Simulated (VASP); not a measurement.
A run of VASP 6.6.1 is set up as follows.

INCAR

```
SYSTEM = CsSnI3
ALGO     = Normal         ! electronic algorithm
EDIFF    = 1E-6           ! SCF threshold, eV
ENCUT    = 500            ! plane-wave cutoff, eV
GGA      = PS             ! functional
GGA_COMPAT= .FALSE.      
ISIF     = 2              ! what is computed and relaxed
ISMEAR   = -1             ! smearing method
IVDW     = 12             ! dispersion correction
LASPH    = .TRUE.         ! aspherical terms in the spheres
LCHARG   = .FALSE.        ! write CHGCAR
LREAL    = .FALSE.        ! projectors in reciprocal space
LWAVE    = .FALSE.        ! write WAVECAR
NBANDS   = 30             ! bands
NELM     = 120            ! most SCF steps
PREC     = Accurate       ! precision mode
SIGMA    = 0.05           ! smearing width, eV
```

The input KPOINTS:

```
k-points
0
G
  5 5 5
  0 0 0
```

File POSCAR:

```
CsSnI3
1.0
    6.0215997472      0.0000000000      0.0000000000
    0.0000000000      6.0215997472      0.0000000000
    0.0000000000      0.0000000000      6.0215997472
Cs I Sn
1 3 1
Direct
    0.0000000000      0.0000000000      0.0000000000
    0.5000000000      0.5000000000      0.0000000000
    0.5000000000      0.0000000000      0.5000000000
    0.0000000000      0.5000000000      0.5000000000
    0.5000000000      0.5000000000      0.5000000000
```

Potentials or basis: VASP PAW PBE potentials, release 64 (Cs_sv, I, Sn_d).

Launch:

```sh
$ cat potpaw_PBE.64/Cs_sv/POTCAR potpaw_PBE.64/I/POTCAR potpaw_PBE.64/Sn_d/POTCAR > POTCAR
$ mpirun -np 1 vasp_std > vasp.out
```

Problem. Predict the band gap on the k mesh.

Solution. 1.64 eV.

Problem. Estimate the pressure.

Solution. 0.0 GPa.

Problem. Estimate the dispersion energy per atom.

Solution. -0.271 eV.

Caveat: the PAW data sets were made with another functional, which shifts forces and pressure a little; spin-orbit coupling is left out, which moves the levels of the heavy elements. A k mesh can miss the band edges.

The PBEsol+D3(BJ) single point behind this (5 atoms in its input) needed 45 s on one MPI rank of Intel Xeon Platinum 8488C (Sapphire Rapids). The host was shared with other jobs.
